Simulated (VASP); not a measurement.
# Vibrations of Te2Pd (Merenskyite): a test of the settings

How far do the zone-centre frequencies of Te2Pd (Merenskyite) depend on the numerical settings? The starting structure is a measured crystal structure from the Crystallography Open Database.

Program: VASP 6.6.1. Level of theory: Kohn-Sham DFT with plane waves and PAW; LDA. Results are calculated unless marked as measured.

The database entry behind the starting cell has ideal inner coordinates that were not refined, so it need not match the best structure at ambient conditions.

## 1. Starting point

It takes space group P-3m1 (No. 164, trigonal). The conventional cell has a = 4.037 Å, b = 4.037 Å, c = 5.126 Å, α = 90.00°, β = 90.00°, γ = 120.00°. Te has 3 Pd at 2.66 Å nearest. Nearest to Pd lie 6 Te at 2.66 Å. Farther neighbours and most contacts between anions are not listed.

As a file:

```
Te Pd
1.0
     4.03650    0.00000    0.00000
    -2.01825    3.49571    0.00000
     0.00000    0.00000    5.12620
Te Pd
2 1
Direct
  0.66667 0.33333 0.75000
  0.33333 0.66667 0.25000
  0.00000 0.00000 0.00000
```

## 2. Reference modes

The cell comes from a relaxation at this level, not shown (70.29 Å³).

The input, INCAR:

```
SYSTEM = Te2Pd
PREC = Accurate
ENCUT = 450
EDIFF = 1E-08
NELM = 100
ISMEAR = 1
SIGMA = 0.15
LREAL = .FALSE.
ALGO = Normal
GGA = CA
NBANDS = 17
LORBIT = 11
LWAVE = .FALSE.
LCHARG = .FALSE.
KPAR = 4
IBRION = 8
ISIF = 2
```

The input, POSCAR:

```
Te2Pd
1.0
    4.0069624679      0.0000000000      0.0000000000
   -2.0034812340      3.4701312893      0.0000000000
    0.0000000000      0.0000000000      5.0550133126
Te Pd
2 1
Direct
    0.6666666667      0.3333333333      0.7328650856
    0.3333333333      0.6666666667      0.2671349144
    0.0000000000      0.0000000000      0.0000000000
```

The input, KPOINTS:

```
Automatic mesh
0
Gamma
10 10 8
0 0 0
```

Potentials, in the order of the species: Te and Pd (LDA family, release 64).

Launch:

```
$ mpirun -np 4 vasp_std
```

Log:

```text
[banner, memory and clock lines left out]
running    4 mpi-ranks, on    1 nodes
 distrk:  each k-point on    1 cores,    4 groups
 distr:  one band on    1 cores,    1 groups

 POSCAR found type information on POSCAR TePd
 POSCAR found :  2 types and       3 ions
 LDA part: xc-table for (Slater(with rela. corr.)+CA(PZ))
 , standard interpolation
 POSCAR, INCAR and KPOINTS ok, starting setup
 FFT: planning ... GRIDC
 FFT: planning ... GRID_SOFT
 FFT: planning ... GRID
 WAVECAR not read
 entering main loop
       N       E                     dE             d eps       ncg     rms          rms(c)
DAV:   1     0.988528680605E+02    0.98853E+02   -0.84737E+03  3196   0.976E+02
DAV:   2    -0.113488586453E+02   -0.11020E+03   -0.10719E+03  3951   0.201E+02
DAV:   3    -0.154782181515E+02   -0.41294E+01   -0.40936E+01  3844   0.403E+01
DAV:   4    -0.155354897819E+02   -0.57272E-01   -0.57245E-01  4300   0.508E+00
DAV:   5    -0.155366215362E+02   -0.11318E-02   -0.11317E-02  4004   0.620E-01    0.122E+01
DAV:   6    -0.153632563229E+02    0.17337E+00   -0.12663E+00  3366   0.112E+01    0.758E+00
DAV:   7    -0.153036510473E+02    0.59605E-01   -0.59109E-01  3349   0.889E+00    0.356E+00
DAV:   8    -0.152541655438E+02    0.49486E-01   -0.16767E-01  3399   0.423E+00    0.809E-01
DAV:   9    -0.152540861656E+02    0.79378E-04   -0.72629E-03  3746   0.575E-01    0.471E-01
DAV:  10    -0.152537784490E+02    0.30772E-03   -0.18089E-03  3564   0.314E-01    0.986E-02
DAV:  11    -0.152537479626E+02    0.30486E-04   -0.18676E-04  3471   0.938E-02    0.413E-02
DAV:  12    -0.152537486714E+02   -0.70881E-06   -0.11097E-05  4022   0.206E-02    0.167E-02
DAV:  13    -0.152537483966E+02    0.27489E-06   -0.35644E-06  3647   0.161E-02    0.921E-03
DAV:  14    -0.152537483498E+02    0.46718E-07   -0.46756E-07  3574   0.663E-03    0.267E-03
DAV:  15    -0.152537483526E+02   -0.27424E-08   -0.32254E-08  3579   0.157E-03
   1 F= -.15253748E+02 E0= -.15253119E+02  d E =-.188657E-02
 Linear response reoptimize wavefunctions to high precision
DAV:   1    -0.152537483513E+02    0.13224E-08   -0.25949E-09  2569   0.478E-04
DAV:   2    -0.152537483513E+02   -0.15461E-10   -0.25467E-10  1773   0.110E-04
 Linear response DOF=           4
 Linear response progress:
  Degree of freedom:   1/  4
       N       E                     dE             d eps       ncg     rms          rms(c)
RMM:   1    -0.446606620821E-01   -0.44661E-01    0.31873E-02 33892   0.108E+00
RMM:   2    -0.437955375942E-01    0.86512E-03   -0.15097E-03 21460   0.231E-01    0.845E-02
RMM:   3    -0.437182017959E-01    0.77336E-04   -0.51648E-05 22631   0.475E-02    0.549E-02
RMM:   4    -0.436549643833E-01    0.63237E-04   -0.14816E-05 23563   0.241E-02    0.734E-03
RMM:   5    -0.436549475650E-01    0.16818E-07   -0.50881E-07 23908   0.465E-03    0.420E-03
RMM:   6    -0.436553773641E-01   -0.42980E-06   -0.28040E-07 24138   0.178E-03    0.109E-03
RMM:   7    -0.436549220847E-01    0.45528E-06   -0.10891E-07 24590   0.402E-04    0.480E-04
RMM:   8    -0.436546062453E-01    0.31584E-06    0.45138E-08 24589   0.153E-04    0.965E-05
RMM:   9    -0.436545555277E-01    0.50718E-07    0.27807E-09 24649   0.900E-05    0.438E-05
RMM:  10    -0.436545266404E-01    0.28887E-07    0.64138E-09 25001   0.573E-05    0.999E-06
RMM:  11    -0.436545332508E-01   -0.66104E-08   -0.10750E-08 25950   0.457E-05    0.250E-06
 first order change of Fermi-energy  -0.10063E-04
 force on displaced ion       1 direction 1 :  -3.646  -0.001   0.000
 Linear response progress:
  Degree of freedom:   2/  4
       N       E                     dE             d eps       ncg     rms          rms(c)
RMM:   1    -0.558893830399E-01   -0.55889E-01    0.35871E-02  7705   0.108E+00
RMM:   2    -0.539611756420E-01    0.19282E-02   -0.16235E-03  4999   0.242E-01    0.129E-01
RMM:   3    -0.538822708907E-01    0.78905E-04   -0.25358E-04  5302   0.102E-01    0.911E-02
RMM:   4    -0.537937956423E-01    0.88475E-04   -0.82242E-05  5275   0.592E-02    0.597E-02
RMM:   5    -0.537264695673E-01    0.67326E-04   -0.16785E-05  5448   0.248E-02    0.763E-03
RMM:   6    -0.537307504480E-01   -0.42809E-05   -0.80455E-07  5523   0.386E-03    0.506E-03
RMM:   7    -0.537318716069E-01   -0.11212E-05   -0.29873E-07  5538   0.196E-03    0.955E-04
RMM:   8    -0.537311005973E-01    0.77101E-06    0.41104E-08  5617   0.734E-04    0.495E-04
RMM:   9    -0.537307678502E-01    0.33275E-06    0.56973E-09  5712   0.138E-04    0.767E-05
RMM:  10    -0.537308148117E-01   -0.46962E-07   -0.22209E-08  5810   0.793E-05    0.443E-05
RMM:  11    -0.537307829104E-01    0.31901E-07   -0.27086E-08  5836   0.573E-05    0.931E-06
RMM:  12    -0.537307907994E-01   -0.78890E-08   -0.35398E-09  6029   0.478E-05    0.465E-06
 first order change of Fermi-energy   0.49881E+00
 force on displaced ion       1 direction 3 :  -0.000   0.000  -6.741
 Linear response progress:
  Degree of freedom:   3/  4
       N       E                     dE             d eps       ncg     rms          rms(c)
RMM:   1    -0.261086081717E+00   -0.26109E+00   -0.26890E-01 12888   0.338E+00
RMM:   2    -0.256694012982E+00    0.43921E-02   -0.61560E-03 11586   0.492E-01    0.147E-01
RMM:   3    -0.256917101769E+00   -0.22309E-03   -0.14908E-04 12554   0.880E-02    0.897E-02
RMM:   4    -0.257494144870E+00   -0.57704E-03   -0.26939E-04 12894   0.940E-02    0.137E-02
RMM:   5    -0.257429661743E+00    0.64483E-04   -0.67576E-06 13159   0.181E-02    0.772E-03
RMM:   6    -0.257403303201E+00    0.26359E-04   -0.31543E-06 12983   0.983E-03    0.135E-03
RMM:   7    -0.257401157293E+00    0.21459E-05   -0.61082E-07 13234   0.321E-03    0.119E-03
RMM:   8    -0.257393391540E+00    0.77658E-05   -0.22674E-07 13486   0.871E-04    0.546E-04
RMM:   9    -0.257388015411E+00    0.53761E-05   -0.57585E-08 13292   0.954E-04    0.746E-05
RMM:  10    -0.257388134265E+00   -0.11885E-06   -0.17963E-07 13683   0.249E-04    0.336E-05
RMM:  11    -0.257388194019E+00   -0.59753E-07    0.17324E-08 13813   0.105E-04    0.162E-05
RMM:  12    -0.257388309403E+00   -0.11538E-06    0.49764E-09 13883   0.941E-05    0.195E-06
RMM:  13    -0.257388326237E+00   -0.16834E-07    0.16930E-08 13994   0.784E-05    0.583E-07
RMM:  14    -0.257388321691E+00    0.45463E-08    0.15432E-08 12311   0.735E-05    0.334E-07
 first order change of Fermi-energy  -0.50116E-04
 force on displaced ion       3 direction 1 :  -9.907   0.000   0.000
 Linear response progress:
  Degree of freedom:   4/  4
       N       E                     dE             d eps       ncg     rms          rms(c)
RMM:   1    -0.268716758546E+00   -0.26872E+00   -0.27328E-01  5454   0.338E+00
RMM:   2    -0.264068742660E+00    0.46480E-02   -0.62371E-03  4807   0.514E-01    0.159E-01
RMM:   3    -0.264186216176E+00   -0.11747E-03   -0.19735E-04  5198   0.990E-02    0.926E-02
RMM:   4    -0.264608480651E+00   -0.42226E-03   -0.33275E-04  5269   0.996E-02    0.160E-02
RMM:   5    -0.264557031307E+00    0.51449E-04   -0.12135E-05  5335   0.227E-02    0.849E-03
RMM:   6    -0.264542377141E+00    0.14654E-04   -0.22532E-06  5358   0.823E-03    0.199E-03
RMM:   7    -0.264540300768E+00    0.20764E-05   -0.43795E-07  5404   0.369E-03    0.119E-03
RMM:   8    -0.264531781235E+00    0.85195E-05   -0.64449E-08  5534   0.980E-04    0.527E-04
RMM:   9    -0.264526146374E+00    0.56349E-05   -0.24951E-08  5485   0.731E-04    0.105E-04
RMM:  10    -0.264526201045E+00   -0.54671E-07   -0.17550E-08  5544   0.296E-04    0.353E-05
RMM:  11    -0.264525999608E+00    0.20144E-06    0.49631E-08  5714   0.118E-04    0.114E-05
RMM:  12    -0.264525963104E+00    0.36504E-07   -0.44202E-08  5832   0.991E-05    0.644E-06
RMM:  13    -0.264525987473E+00   -0.24370E-07   -0.29409E-08  5688   0.895E-05    0.133E-06
RMM:  14    -0.264525994137E+00   -0.66640E-08   -0.15553E-08  5404   0.812E-05    0.687E-07
 first order change of Fermi-energy  -0.20752E-03
 force on displaced ion       3 direction 3 :  -0.000   0.000  -8.558
 Linear response finished
```

It took 2.5 min on 4 MPI ranks of Intel Xeon Platinum 8488C (Sapphire Rapids), shared host; peak memory 3.3 GiB.

The logs omit lines about the potential files and the build; timing stands in the text.

Parts of OUTCAR (step 2):

```text
ion  position               nearest neighbor table
   1  0.667  0.333  0.733-   3 2.68   3 2.68   3 2.68   2 3.30   2 3.30   2 3.30   2 3.56   2 3.56
                             2 3.56
   2  0.333  0.667  0.267-   3 2.68   3 2.68   3 2.68   1 3.30   1 3.30   1 3.30   1 3.56   1 3.56
                             1 3.56
   3  0.000  0.000  0.000-   1 2.68   2 2.68   1 2.68   2 2.68   1 2.68   2 2.68

  LATTYP: Found a hexagonal cell.
 ALAT       =     4.0069624679
 C/A-ratio  =     1.2615574399

 Subroutine GETGRP returns: Found 12 space group operations
 (whereof 12 operations were pure point group operations)

The static configuration has the point symmetry D_3d.

 Found     94 irreducible k-points:

   k-points           NKPTS =     94   k-points in BZ     NKDIM =     94   number of bands    NBANDS=     17

   dimension x,y,z NGX =    28 NGY =   28 NGZ =   36
   dimension x,y,z NGXF=    56 NGYF=   56 NGZF=   72

   ENCUT  =  450.0 eV  33.07 Ry    5.75 a.u.   6.93  6.93  8.74*2*pi/ulx,y,z

   NELECT =      22.0000    total number of electrons

 k-points in reciprocal lattice and weights: Automatic mesh
   0.00000000  0.00000000  0.00000000       0.001
   0.10000000  0.00000000  0.00000000       0.007
   0.20000000  0.00000000  0.00000000       0.007
   0.30000000  0.00000000  0.00000000       0.007
   0.40000000  0.00000000  0.00000000       0.007
   0.50000000  0.00000000  0.00000000       0.004
   0.10000000  0.10000000  0.00000000       0.007
   0.20000000  0.10000000  0.00000000       0.015
   0.30000000  0.10000000  0.00000000       0.015
[...]
0.40000000  0.20000000  0.50000000       0.007
   0.30000000  0.30000000  0.50000000       0.007

 average (electrostatic) potential at core
       1 -87.0690       2 -87.0690       3 -72.9119

  Total       -0.0011572     -0.0011572     -0.0009119      0.0000000      0.0000000     -0.0000000
  in kB       -0.0263768     -0.0263768     -0.0207872      0.0000000      0.0000000     -0.0000000
  external PRESSURE =      -0.0245136 kB  Pullay stress =       0.0000000 kB

  energy-cutoff  :      450.00
  volume of cell :       70.29
      direct lattice vectors                 reciprocal lattice vectors
     4.006962468  0.000000000  0.000000000     0.249565602  0.144086767  0.000000000
    -2.003481234  3.470131289  0.000000000     0.000000000  0.288173535  0.000000000
     0.000000000  0.000000000  5.055013313     0.000000000  0.000000000  0.197823416

 POSITION                                       TOTAL-FORCE (eV/Angst)
 -----------------------------------------------------------------------------------
      2.00348      1.15671      3.70464        -0.000000      0.000000     -0.000022
     -0.00000      2.31342      1.35037         0.000000     -0.000000      0.000022
      0.00000      0.00000      0.00000         0.000000      0.000000      0.000000
 -----------------------------------------------------------------------------------
    total drift:                               -0.000000      0.000000      0.000000

 Eigenvectors and eigenvalues of the dynamical matrix
 ----------------------------------------------------

   1 f  =    5.677423 THz    35.672300 2PiTHz  189.378440 cm-1    23.479924 meV
             X         Y         Z           dx          dy          dz
      2.003481  1.156710  3.704643    -0.098153    0.370737    0.000000
     -0.000000  2.313421  1.350371    -0.098153    0.370737    0.000000
      0.000000  0.000000  0.000000     0.215020   -0.812161   -0.000000

   2 f  =    5.677423 THz    35.672300 2PiTHz  189.378440 cm-1    23.479924 meV
             X         Y         Z           dx          dy          dz
      2.003481  1.156710  3.704643     0.370737    0.098153   -0.000000
     -0.000000  2.313421  1.350371     0.370737    0.098153    0.000000
      0.000000  0.000000  0.000000    -0.812161   -0.215020   -0.000000

   3 f  =    5.278487 THz    33.165711 2PiTHz  176.071370 cm-1    21.830058 meV
             X         Y         Z           dx          dy          dz
      2.003481  1.156710  3.704643     0.000000    0.000000   -0.383804
     -0.000000  2.313421  1.350371     0.000000    0.000000   -0.383804
      0.000000  0.000000  0.000000    -0.000000   -0.000000    0.839874

   4 f  =    4.197089 THz    26.371090 2PiTHz  139.999829 cm-1    17.357759 meV
             X         Y         Z           dx          dy          dz
      2.003481  1.156710  3.704643     0.000000    0.000000    0.707107
     -0.000000  2.313421  1.350371     0.000000    0.000000   -0.707107
      0.000000  0.000000  0.000000    -0.000000    0.000000    0.000000

   5 f  =    2.118143 THz    13.308686 2PiTHz   70.653649 cm-1     8.759932 meV
             X         Y         Z           dx          dy          dz
      2.003481  1.156710  3.704643     0.180966   -0.683558   -0.000000
     -0.000000  2.313421  1.350371    -0.180966    0.683558    0.000000
      0.000000  0.000000  0.000000    -0.000000    0.000000    0.000000

   6 f  =    2.118143 THz    13.308686 2PiTHz   70.653649 cm-1     8.759932 meV
             X         Y         Z           dx          dy          dz
      2.003481  1.156710  3.704643     0.683558    0.180966   -0.000000
     -0.000000  2.313421  1.350371    -0.683558   -0.180966    0.000000
      0.000000  0.000000  0.000000    -0.000000   -0.000000   -0.000000

   7 f/i=    0.000787 THz     0.004948 2PiTHz    0.026266 cm-1     0.003257 meV
             X         Y         Z           dx          dy          dz
      2.003481  1.156710  3.704643    -0.027775    0.593421    0.000000
     -0.000000  2.313421  1.350371    -0.027775    0.593421    0.000000
      0.000000  0.000000  0.000000    -0.025358    0.541772    0.000000

   8 f/i=    0.000787 THz     0.004948 2PiTHz    0.026266 cm-1     0.003257 meV
             X         Y         Z           dx          dy          dz
      2.003481  1.156710  3.704643     0.593421    0.027775    0.000000
     -0.000000  2.313421  1.350371     0.593421    0.027775    0.000000
      0.000000  0.000000  0.000000     0.541772    0.025358    0.000000

   9 f/i=    0.001880 THz     0.011810 2PiTHz    0.062697 cm-1     0.007773 meV
             X         Y         Z           dx          dy          dz
      2.003481  1.156710  3.704643     0.000000   -0.000000    0.593881
     -0.000000  2.313421  1.350371     0.000000   -0.000000    0.593881
      0.000000  0.000000  0.000000     0.000000   -0.000000    0.542781

 ELASTIC MODULI CONTR FROM IONIC RELAXATION (kBar)
 Direction    XX          YY          ZZ          XY          YZ          ZX
 --------------------------------------------------------------------------------
 XX        -479.8135    -63.5424   -245.6890      0.0000    306.3152     -0.0000
 YY         -63.5424   -479.8135   -245.6890      0.0000   -306.3152      0.0000
 ZZ        -245.6890   -245.6890   -222.1861      0.0000     -0.0000     -0.0000
 XY           0.0000      0.0000      0.0000   -208.1356      0.0000    222.6360
 YZ         306.3152   -306.3152     -0.0000      0.0000   -450.8072      0.0000
 ZX          -0.0000      0.0000     -0.0000    222.6360      0.0000   -238.1466
 --------------------------------------------------------------------------------
```

Energies printed during the response cycles are not total energies of the cell.

Reference: the zone-centre modes are Eu 189.4, A2u 176.1, A1g 140.0, Eg 70.7 cm⁻¹.

## 3. Modes with a 6×6×4 mesh

Against step 2 the input has a 6×6×4 mesh.

INCAR is that of step 2.

POSCAR is that of step 2.

The input, KPOINTS:

```
Automatic mesh
0
Gamma
6 6 4
0 0 0
```

Launch:

```
$ mpirun -np 4 vasp_std
```

Log:

```text
[... set-up lines as in an earlier step ...]
 entering main loop
       N       E                     dE             d eps       ncg     rms          rms(c)
DAV:   1     0.997773197430E+02    0.99777E+02   -0.84488E+03   816   0.979E+02
DAV:   2    -0.112585836341E+02   -0.11104E+03   -0.10773E+03  1020   0.201E+02
DAV:   3    -0.154668249265E+02   -0.42082E+01   -0.41742E+01  1022   0.408E+01
DAV:   4    -0.155246843808E+02   -0.57859E-01   -0.57842E-01  1089   0.505E+00
[...]
DAV:  13    -0.152428642884E+02    0.45183E-06   -0.38299E-06   961   0.163E-02    0.964E-03
DAV:  14    -0.152428642648E+02    0.23619E-07   -0.40642E-07   886   0.588E-03    0.254E-03
DAV:  15    -0.152428642659E+02   -0.11387E-08   -0.35153E-08   934   0.162E-03
   1 F= -.15242864E+02 E0= -.15243141E+02  d E =0.831461E-03
 Linear response reoptimize wavefunctions to high precision
DAV:   1    -0.152428642647E+02    0.11958E-08   -0.28809E-09   623   0.450E-04
DAV:   2    -0.152428642647E+02   -0.14097E-10   -0.25081E-10   427   0.105E-04
 Linear response DOF=           4
 Linear response progress:
[...]
RMM:  13    -0.257448708424E+00   -0.24732E-07   -0.53160E-09  2738   0.112E-05    0.552E-07
RMM:  14    -0.257448688105E+00    0.20319E-07   -0.26772E-09  2286   0.594E-06    0.308E-07
RMM:  15    -0.257448701378E+00   -0.13273E-07   -0.20212E-09  1347   0.461E-06    0.806E-08
 first order change of Fermi-energy  -0.19488E-03
 force on displaced ion       3 direction 1 : -10.003   0.000   0.000
 Linear response progress:
  Degree of freedom:   4/  4
       N       E                     dE             d eps       ncg     rms          rms(c)
RMM:   1    -0.268561970271E+00   -0.26856E+00   -0.27181E-01  1396   0.335E+00
RMM:   2    -0.264008694547E+00    0.45533E-02   -0.62212E-03  1229   0.512E-01    0.158E-01
RMM:   3    -0.264125986564E+00   -0.11729E-03   -0.19365E-04  1319   0.981E-02    0.914E-02
RMM:   4    -0.264543110060E+00   -0.41712E-03   -0.32149E-04  1335   0.974E-02    0.158E-02
[...]
RMM:  10    -0.264463864258E+00    0.55723E-06    0.66101E-09  1421   0.473E-05    0.249E-05
RMM:  11    -0.264463907579E+00   -0.43321E-07   -0.66956E-09  1411   0.294E-05    0.856E-06
RMM:  12    -0.264463906386E+00    0.11925E-08    0.68108E-09  1439   0.121E-05    0.184E-06
 first order change of Fermi-energy  -0.55846E-03
 force on displaced ion       3 direction 3 :   0.000  -0.000  -8.353
 Linear response finished
```

Run time: 53 s. Hardware: 4 MPI ranks; peak memory 1.1 GiB; 3.4 min of CPU time.

OUTCAR, selected parts (step 3):

```text
  Total        0.0162227      0.0162227     -0.0761764     -0.0000000      0.0000000      0.0000000
  in kB        0.3697862      0.3697862     -1.7363901     -0.0000000      0.0000000      0.0000000
  external PRESSURE =      -0.3322725 kB  Pullay stress =       0.0000000 kB

 POSITION                                       TOTAL-FORCE (eV/Angst)
 -----------------------------------------------------------------------------------
      2.00348      1.15671      3.70464        -0.000000      0.000000      0.052501
     -0.00000      2.31342      1.35037         0.000000     -0.000000     -0.052501
      0.00000      0.00000      0.00000         0.000000      0.000000      0.000000
 -----------------------------------------------------------------------------------
    total drift:                               -0.000000      0.000000      0.000000

[... 1 part as in an earlier step ...]

[... 1 further part left out ...]
```

With a 6×6×4 mesh the modes are Eu 190.3, A2u 173.9, A1g 132.0, Eg 65.3 cm⁻¹; the largest shift is -8.0 cm⁻¹, in A1g, from the reference.

(Part 1 of 2 ends here.)

[Lines on the potential files, build, host, timing and source positions are cut from VASP's logs without a mark.]

[Logs are printed without paths, hosts, clocks, repeated set-up lines and the standing remarks that a program may print on its own settings, such as how far it seeks lower states.]

[Hosts, paths, dates, database ids (printed as entryN), source tags and the programs' standing remarks are cut or masked in the printed files.]
